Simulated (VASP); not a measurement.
# In2P2N in VASP: notebook

Runs on In2P2N. Level: PBE. Tasks: single point.

Program: VASP 6.6.1. These are calculated values, not measurements. Logs are shortened: lines on timing, memory, paths and dates and some standing lists are left out, and cuts for length are marked.

### 1 The cell of the first run

The cell holds a slab with vacuum, 5 atoms: a = 3.918 Å, b = 3.918 Å, c = 19.790 Å, α = 90.00°, β = 90.00°, γ = 90.00°.

### 2 Single point, PBE, collinear spin, ferromagnetic start

INCAR reads:

```
SYSTEM = In2P2N
PREC = Accurate
ENCUT = 520
EDIFF = 1E-6
ISMEAR = 0
SIGMA = 0.1
LREAL = .False.
LASPH = .True.
NELM = 200
ALGO = Normal
ISIF = 2
LWAVE = .False.
LCHARG = .False.
ISPIN = 2
MAGMOM = 0 0 0 0 3
LORBIT = 11
LDIPOL = .True.
IDIPOL = 3
DIPOL = 0.5 0.5 0.303
GGA = PE
NBANDS = 32
GGA_COMPAT = .False.
NELMDL = -8
```

KPOINTS reads:

```
regular mesh
0
Gamma
  7 7 1
  0 0 0
```

POSCAR reads:

```
In2P2N
1.0
    3.9176518804      0.0000000000      0.0000000000
    0.0000000000      3.9176518804      0.0000000000
    0.0000000000      0.0000000000     19.7898755491
In P N
2 2 1
Direct
    0.5000000000      0.5000000000      0.2021235551
    0.0000000000      0.0000000000      0.3348781446
    0.0000000000      0.0000000000      0.2021235551
    0.5000000000      0.5000000000      0.3430984461
    0.5000000000      0.5000000000      0.4320328103
```

Potentials or basis: VASP PAW PBE potentials, release 64 (In_d, P, N).

Started as:

```console
$ cat potpaw_PBE.64/In_d/POTCAR potpaw_PBE.64/P/POTCAR potpaw_PBE.64/N/POTCAR > POTCAR
$ mpirun -np 1 vasp_std > vasp.out
```

OUTCAR:

```text
SYSTEM = In2P2N
   PREC = Accurate
   ENCUT = 520
   EDIFF = 1E-6
   ISMEAR = 0
   LREAL = .False.
   LASPH = .True.
   NELM = 200
   ISIF = 2
   ISPIN = 2
   LORBIT = 11
   GGA = PE
   NELMDL = -8

 ion  position               nearest neighbor table
   1  0.500  0.500  0.202-   3 2.77   3 2.77   3 2.77   3 2.77   4 2.79   2 3.82   2 3.82   2 3.82
                             2 3.82
   2  0.000  0.000  0.335-   3 2.63   4 2.77   4 2.77   4 2.77   4 2.77   1 3.82   1 3.82   1 3.82
                             1 3.82
   3  0.000  0.000  0.202-   2 2.63   1 2.77   1 2.77   1 2.77   1 2.77
   4  0.500  0.500  0.343-   5 1.76   2 2.77   2 2.77   2 2.77   2 2.77   1 2.79
   5  0.500  0.500  0.432-   4 1.76

  LATTYP: Found a simple tetragonal cell.
 ALAT       =     3.9176518804
 C/A-ratio  =     5.0514635178

  Lattice vectors:

 A1 = (   3.9176518804,   0.0000000000,   0.0000000000)
 A2 = (   0.0000000000,   3.9176518804,   0.0000000000)
 A3 = (   0.0000000000,   0.0000000000,  19.7898755491)

Analysis of symmetry for initial positions (statically):
=====================================================================
 Subroutine PRICEL returns:
 Original cell was already a primitive cell.

 Routine SETGRP: Setting up the symmetry group for a
 simple tetragonal supercell.

 Subroutine GETGRP returns: Found  8 space group operations
 (whereof  8 operations were pure point group operations)
 out of a pool of 16 trial point group operations.

The static configuration has the point symmetry C_4v.

Analysis of symmetry for dynamics (positions and initial velocities):
=====================================================================
 Subroutine PRICEL returns:
 Original cell was already a primitive cell.

 Routine SETGRP: Setting up the symmetry group for a
 simple tetragonal supercell.

 Subroutine GETGRP returns: Found  8 space group operations
 (whereof  8 operations were pure point group operations)
 out of a pool of 16 trial point group operations.

The dynamic configuration has the point symmetry C_4v.

Analysis of structural, dynamic, and magnetic symmetry:
=====================================================================
 Subroutine PRICEL returns:
 Original cell was already a primitive cell.

 Routine SETGRP: Setting up the symmetry group for a
 simple tetragonal supercell.

 Subroutine GETGRP returns: Found  8 space group operations
 (whereof  8 operations were pure point group operations)
 out of a pool of 16 trial point group operations.

The overall configuration has the point symmetry C_4v.

 Subroutine INISYM returns: Found  8 space group operations
 (whereof  8 operations are pure point group operations),
 and found     1 'primitive' translations

----------------------------------------------------------------------------------------

                                     Primitive cell

  volume of cell :     303.7349

  direct lattice vectors                    reciprocal lattice vectors
     3.917651880  0.000000000  0.000000000     0.255254941  0.000000000  0.000000000
     0.000000000  3.917651880  0.000000000     0.000000000  0.255254941  0.000000000
     0.000000000  0.000000000 19.789875549     0.000000000  0.000000000  0.050530889

  length of vectors
     3.917651880  3.917651880 19.789875549     0.255254941  0.255254941  0.050530889

  position of ions in fractional coordinates (direct lattice)
     0.500000000  0.500000000  0.202123555
     0.000000000  0.000000000  0.334878145
     0.000000000  0.000000000  0.202123555
     0.500000000  0.500000000  0.343098446
     0.500000000  0.500000000  0.432032810

  ion indices of the primitive-cell ions
   primitive index   ion index
                 1           1
                 2           2
                 3           3
                 4           4
                 5           5

----------------------------------------------------------------------------------------

 KPOINTS: regular mesh

Automatic generation of k-mesh.
 Grid dimensions read from file:
[... 32 lines left out ...]
   k-points           NKPTS =     10   k-points in BZ     NKDIM =     10   number of bands    NBANDS=     32
   number of dos      NEDOS =    301   number of ions     NIONS =      5
   total plane-waves  NPLWV = 135000
   dimension x,y,z NGX =    30 NGY =   30 NGZ =  150
   dimension x,y,z NGXF=    60 NGYF=   60 NGZF=  300
   ions per type =               2   2   1
   NGX,Y,Z   is equivalent  to a cutoff of  12.73, 12.73, 12.60 a.u.
   NGXF,Y,Z  is equivalent  to a cutoff of  25.46, 25.46, 25.20 a.u.
 SYSTEM =  In2P2N
   PREC   = accura    normal or accurate (medium, high low for compatibility)
   ISTART =      0    job   : 0-new  1-cont  2-samecut
   ICHARG =      2    charge: 1-file 2-atom 10-const
   ISPIN  =      2    spin polarized calculation?
   LNONCOLLINEAR =      F non collinear calculations
   LSORBIT =      F    spin-orbit coupling
   LASPH  =      T    aspherical Exc in radial PAW
   ENCUT  =  520.0 eV  38.22 Ry    6.18 a.u.   7.28  7.28 36.80*2*pi/ulx,y,z
   NELM   =    200;   NELMIN=  2; NELMDL= -8     # of ELM steps
   EDIFF  = 0.1E-05   stopping-criterion for ELM
   LREAL  =      F    real-space projection
   EDIFFG = 0.1E-04   stopping-criterion for IOM
   NSW    =      0    number of steps for IOM
   IBRION =     -1    ionic relax: 0-MD 1-quasi-New 2-CG
   NFREE  =      0    steps in history (QN), initial steepest desc. (CG)
   ISIF   =      2    stress and relaxation
   ISYM   =      2    0-nonsym 1-usesym 2-fastsym
   POTIM  = 0.5000    time-step for ionic-motion
   TEBEG  =    0.0;   TEEND  =   0.0 temperature during run
   PSTRESS=    0.0 pullay stress
   NELECT =      41.0000    total number of electrons
   NUPDOWN=      -1.0000    fix difference up-down
   EMIN   =  10.00;   EMAX   =-10.00  energy-range for DOS
   EFERMI =   0.00;   METHOD = LEGACY
   ISMEAR =     0;   SIGMA  =   0.10  broadening in eV -4-tet -1-fermi 0-gaus
   EFERMI_NEDOS =   21; number of points for ismear=-14 and -15
   IALGO  =     38    algorithm
   IMIX   =      4    mixing-type and parameters
     AMIX     =   0.40;   BMIX     =  1.00
     AMIX_MAG =   1.60;   BMIX_MAG =  1.00
  volume/ion in A,a.u.               =      60.75       409.94
  Fermi-wavevector in a.u.,A,eV,Ry     =   0.839791  1.586975  9.595493  0.705249
  Thomas-Fermi vector in A             =   1.954067
   LORBIT       =     11    0 simple, 1 ext, 2 COOP (PROOUT), +10 PAW based schemes
   GGA     = PE    functional components
   LHFCALC =     F    Hartree Fock is set to
   AEXX    =    0.0000 exact exchange contribution
   IVDW    =     0    specifies the selected vdW correction
   LEPSILON=     F    determine dielectric tensor
   LRPA    =     F    only Hartree local field effects (RPA)
 spin polarized calculation
 Gauss-broadening in eV      SIGMA  =   0.10
  energy-cutoff  :      520.00
  volume of cell :      303.73
 maximum number of plane-waves:      8225
 NGX is ok and might be reduce to    30
   NGX = 15   NGY = 15   NGZ = 73

 dipolmoment           0.000000      0.000000     -0.011381 electrons x Angstroem

 number of electron      40.9999993 magnetization       1.6970265

 dipolmoment           0.000000      0.000000      0.205602 electrons x Angstroem

 Free energy of the ion-electron system (eV)
  ---------------------------------------------------
  ext. energy  EPLUGINS =         0.00000000
  ---------------------------------------------------
  free energy    TOTEN  =       -20.67903253 eV

  energy without entropy =      -20.66553330  energy(sigma->0) =      -20.67228291

 E-fermi :  -1.5438     XC(G=0):  -3.9477

 val. band max:       -1.5732818012   @ k =   0.4286   0.2857   0.0000
 cond. band min:      -1.5187654899   @ k =   0.4286   0.2857   0.0000
 fundamental gap:      0.0545163112
 Fermi energy:        -1.5437514688

 spin component 1

 k-point     1 :       0.0000    0.0000    0.0000
  band No.  band energies     occupation
      1     -17.1891      1.00000
      2     -16.2911      1.00000
      3     -16.1154      1.00000
      4     -16.0861      1.00000
      5     -16.0843      1.00000
      6     -16.0706      1.00000
[... 339 lines left out ...]
     31       6.6363      0.00000
     32       7.0471      0.00000
 Fermi energy:        -1.5437514688

 spin component 2

 k-point     1 :       0.0000    0.0000    0.0000
  band No.  band energies     occupation
      1     -16.4460      1.00000
      2     -16.1742      1.00000
      3     -16.0846      1.00000
      4     -16.0648      1.00000
      5     -16.0648      1.00000
      6     -16.0597      1.00000
[... 339 lines left out ...]
     31       6.7635      0.00000
     32       7.0989      0.00000

------------------------ aborting loop because EDIFF is reached ----------------------------------------

 vacuum level on the upper side and lower side of the slab       (xc-potential included)         1.180        -1.180

  FORCE on cell =-STRESS in cart. coord.  units (eV):
  Direction    XX          YY          ZZ          XY          YZ          ZX
  --------------------------------------------------------------------------------------
  -------------------------------------------------------------------------------------
  Total       -0.1178990     -0.1178990     -1.3892526      0.0000000      0.0000000      0.0000000
  in kB       -0.6219076     -0.6219076     -7.3281958      0.0000000      0.0000000      0.0000000
  external PRESSURE =      -2.8573370 kB  Pullay stress =       0.0000000 kB

 VOLUME and BASIS-vectors are now :
 -----------------------------------------------------------------------------
  energy-cutoff  :      520.00
  volume of cell :      303.73
      direct lattice vectors                 reciprocal lattice vectors
     3.917651880  0.000000000  0.000000000     0.255254941  0.000000000  0.000000000
     0.000000000  3.917651880  0.000000000     0.000000000  0.255254941  0.000000000
     0.000000000  0.000000000 19.789875549     0.000000000  0.000000000  0.050530889

 POSITION                                       TOTAL-FORCE (eV/Angst)
 -----------------------------------------------------------------------------------
      1.95883      1.95883      4.00000         0.000000     -0.000000     -0.433047
      0.00000      0.00000      6.62720         0.000000     -0.000000      0.005485
      0.00000      0.00000      4.00000         0.000000     -0.000000     -0.570116
      1.95883      1.95883      6.78988         0.000000      0.000000      3.359167
      1.95883      1.95883      8.54988         0.000000      0.000000     -2.361490
 -----------------------------------------------------------------------------------
    total drift:                                0.000000      0.000000      0.000954

  FREE ENERGIE OF THE ION-ELECTRON SYSTEM (eV)
  ---------------------------------------------------
  free  energy   TOTEN  =       -20.6790325258 eV

  energy  without entropy=      -20.6655332967  energy(sigma->0) =      -20.67228291

 vacuum level on the upper side and lower side of the slab         5.045         2.621

 total charge

# of ion       s       p       d       tot
------------------------------------------
    1        0.928   0.501   9.882  11.311
    2        0.925   0.552   9.882  11.359
    3        1.074   1.385   0.000   2.459
    4        1.059   1.393   0.000   2.452
    5        1.344   2.103   0.000   3.447
--------------------------------------------------
tot          5.329   5.935  19.764  31.028

 magnetization (x)

# of ion       s       p       d       tot
------------------------------------------
    1        0.003   0.003   0.001   0.007
    2        0.026   0.036   0.005   0.066
    3        0.006   0.054   0.000   0.060
    4       -0.004  -0.026   0.000  -0.030
    5        0.021   0.923   0.000   0.944
--------------------------------------------------
tot          0.052   0.990   0.006   1.047
```

Run time: 9 min. Hardware: 1 thread of Oxide Virtual Turin-like, shared host; peak memory 0.49 GiB.

What came out:

- Free energy: -20.6790 eV
- Largest force: 3.359 eV/Å
- Net moment: 1.70 μB per cell
- Site moments: In +0.01, +0.07; P +0.06, -0.03; N +0.94 μB
- Valence electrons inside the program's atomic spheres: In 11.31, 11.36; P 2.46, 2.45; N 3.45

Forces in eV/Å, atoms in the order of the input:
```
In   0.000  0.000 -0.433
In   0.000  0.000  0.005
P    0.000  0.000 -0.570
P    0.000  0.000  3.359
N    0.000  0.000 -2.361
```

Caveat: spin-orbit coupling is left out, which moves the levels of the heavy elements.

### 3 Single point, PBE, collinear spin, ferromagnetic start

INCAR reads:

```
PREC = Accurate
ENCUT = 520
EDIFF = 1E-6
ISMEAR = 0
SIGMA = 0.1
LREAL = False
LASPH = True
NELM = 200
ALGO = Normal
ISIF = 2
LWAVE = False
LCHARG = True
ISPIN = 2
MAGMOM = 0 0 0 0 3
LORBIT = 11
LDIPOL = True
IDIPOL = 3
DIPOL = 0.5 0.5 0.311
GGA = PE
LELF = True
LVHAR = True
LVACPOTAV = True
NBANDS = 32
GGA_COMPAT = False
NELMDL = -8
```

KPOINTS reads:

```
Automatic mesh
0
Gamma
  7 7 1
```

POSCAR, as its differences from that of step 2:

```diff
@@ -12,2 +12,2 @@
     0.5000000000      0.5000000000      0.3430984461
-    0.5000000000      0.5000000000      0.4320328103
+    0.5000000000      0.5000000000      0.4709415947
```

Potentials or basis: VASP PAW PBE potentials, release 64 (In_d, P, N).

Started as:

```console
$ cat potpaw_PBE.64/In_d/POTCAR potpaw_PBE.64/P/POTCAR potpaw_PBE.64/N/POTCAR > POTCAR
$ mpirun -np 1 vasp_std > vasp.out
```

Wall time 8.2 min (1 thread of Oxide Virtual Turin-like, shared host); peak memory 0.48 GiB.

The run converged. Its results:

```yaml
Free_energy: -18.6726 eV
Largest_force: 1.984 eV/Å
Net_moment: 2.22 μB per cell
Site_moments: In -0.01, +0.03; P -0.02, -0.09; N +1.58 μB
Valence_electrons_inside_the_program's_atomic_spheres: In 11.31, 11.33; P 2.46, 2.41; N 3.28
```

Forces on the atoms (eV/Å):
```
In   0.000  0.000  0.019
In   0.000  0.000  0.148
P    0.000  0.000 -0.605
P    0.000  0.000  1.984
N    0.000  0.000 -1.548
```

Levels at points of the mesh, in eV from the Fermi level:
Spin up:
| k point | band 17 | band 18 | band 19 | band 20 | band 21 | band 22 | band 23 | band 24 | band 25 | band 26 |
| --- | --- | --- | --- | --- | --- | --- | --- | --- | --- | --- |
| (0.00, 0.00, 0.00) | -2.47 | -1.89 | -1.89 | -1.72 | -0.81 | -0.81 | -0.49 | 1.52 | 3.04 | 4.22 |
Spin down:
```csv
k point,band 15,band 16,band 17,band 18,band 19,band 20,band 21,band 22,band 23,band 24
"(0.00, 0.00, 0.00)",-2.89,-2.07,-2.07,-0.94,-0.94,-0.61,-0.33,1.68,1.68,2.09
```

Caveat: spin-orbit coupling is left out, which moves the levels of the heavy elements.

### 4 Single point, PBE, collinear spin, ferromagnetic start

INCAR reads:

```
PREC = Accurate
ENCUT = 520
EDIFF = 1E-6
ISMEAR = 0
SIGMA = 0.1
LREAL = F
LASPH = T
NELM = 200
ALGO = Normal
ISIF = 2
LWAVE = F
LCHARG = F
ISPIN = 2
MAGMOM = 0 0 0 0 3
LORBIT = 11
LDIPOL = T
IDIPOL = 3
DIPOL = 0.5 0.5 0.323
GGA = PE
NBANDS = 32
GGA_COMPAT = F
NELMDL = -8
```

KPOINTS reads:

```
regular mesh
0
Gamma
  7 7 1
```

POSCAR, as its differences from that of step 3:

```diff
@@ -12,2 +12,2 @@
     0.5000000000      0.5000000000      0.3430984461
-    0.5000000000      0.5000000000      0.4709415947
+    0.5000000000      0.5000000000      0.5315786612
```

Started as:

```console
$ cat potpaw_PBE.64/In_d/POTCAR potpaw_PBE.64/P/POTCAR potpaw_PBE.64/N/POTCAR > POTCAR
$ mpirun -np 1 vasp_std > vasp.out
```

Run time: 8.1 min. Hardware: 1 thread of Oxide Virtual Turin-like, shared host; peak memory 0.48 GiB.

Results (log left out):

| Quantity | Value |
| --- | --- |
| Free energy | -18.2130 eV |
| Largest force | 0.557 eV/Å |
| Net moment | 2.71 μB per cell |
| Site moments | In -0.01, -0.00; P -0.05, -0.06; N +1.93 μB |
| Valence electrons inside the program's atomic spheres | In 11.30, 11.32; P 2.45, 2.44; N 3.27 |

Forces on the atoms (eV/Å):
```
In   0.000  0.000  0.510
In   0.000  0.000  0.056
P    0.000  0.000 -0.557
P    0.000  0.000  0.064
N    0.000  0.000 -0.074
```

Levels at points of the mesh, in eV from the Fermi level:
Spin up:
```
           k point  band 20  band 21  band 22  band 23  band 24  band 25
(0.00, 0.00, 0.00)    -1.69    -0.54    -0.54    -0.19     1.05     3.31
```
Spin down:
```csv
k point,band 16,band 17,band 18,band 19,band 20,band 21,band 22,band 23
"(0.00, 0.00, 0.00)",-1.74,-1.74,-0.60,-0.60,-0.25,0.64,1.33,1.65
```

Caveat: spin-orbit coupling is left out, which moves the levels of the heavy elements.

### 5 Single point, PBE, collinear spin, ferromagnetic start

INCAR, as its differences from that of step 4:

```diff
@@ -17,3 +17,3 @@
 IDIPOL = 3
-DIPOL = 0.5 0.5 0.323
+DIPOL = 0.5 0.5 0.299
 GGA = PE
```

KPOINTS reads:

```
Automatic mesh
0
Gamma
  7 7 1
```

POSCAR, as its differences from that of step 4:

```diff
@@ -12,2 +12,2 @@
     0.5000000000      0.5000000000      0.3430984461
-    0.5000000000      0.5000000000      0.5315786612
+    0.5000000000      0.5000000000      0.4128310726
```

Started as:

```console
$ cat potpaw_PBE.64/In_d/POTCAR potpaw_PBE.64/P/POTCAR potpaw_PBE.64/N/POTCAR > POTCAR
$ mpirun -np 1 vasp_std > vasp.out
```

Run time: 9.5 min. Hardware: 1 thread of Oxide Virtual Turin-like, shared host; peak memory 0.5 GiB.

The run converged. Its results:

- Free energy: -19.8371 eV
- Largest force: 13.174 eV/Å
- Net moment: 0.55 μB per cell
- Site moments: In +0.01, +0.04; P +0.06, -0.01; N +0.20 μB
- Valence electrons inside the program's atomic spheres: In 11.32, 11.42; P 2.46, 2.75; N 3.83

Forces on the atoms (eV/Å):
```
In    0.000   0.000  -0.710
In    0.000   0.000   0.099
P     0.000   0.000  -0.890
P     0.000   0.000 -11.673
N     0.000   0.000  13.174
```

Levels at points of the mesh, in eV from the Fermi level:
Spin up:
| k point | band 18 | band 19 | band 20 | band 21 | band 22 | band 23 |
| --- | --- | --- | --- | --- | --- | --- |
| (0.00, 0.00, 0.00) | -2.10 | -1.67 | -1.67 | -0.31 | 0.92 | 0.92 |
Spin down:
```csv
k point,band 17,band 18,band 19,band 20,band 21,band 22,band 23,band 24
"(0.00, 0.00, 0.00)",-2.74,-1.99,-1.60,-1.60,-0.23,1.23,1.23,2.98
```

Caveat: a moment this small can come from the mesh or the smearing; spin-orbit coupling is left out, which moves the levels of the heavy elements.

### 6 Overview

```csv
cell,gap on the mesh (eV),moment (μB),largest force (eV/Å)
"as given, atomic positions A",none,1.70,3.36
"as given, atomic positions B",none,2.22,1.98
"as given, atomic positions C",none,2.71,0.56
"as given, atomic positions D",none,0.55,13.17
```

Alike in all rows: task single point; level PBE; potentials or basis VASP PAW PBE potentials, release 64 (In_d, P, N); spin collinear, ferromagnetic start; k mesh 7 × 7 × 1; cutoff (eV) 520; smearing gaussian 0.1 eV.

Caveats: spin-orbit coupling is left out, which moves the levels of the heavy elements; a moment this small can come from the mesh or the smearing (at least some runs).

Total energies depend on the potentials used, so only differences within one code and one set of settings carry meaning.

The gap in the log of VASP goes by the Fermi energy; the results here count the filled bands.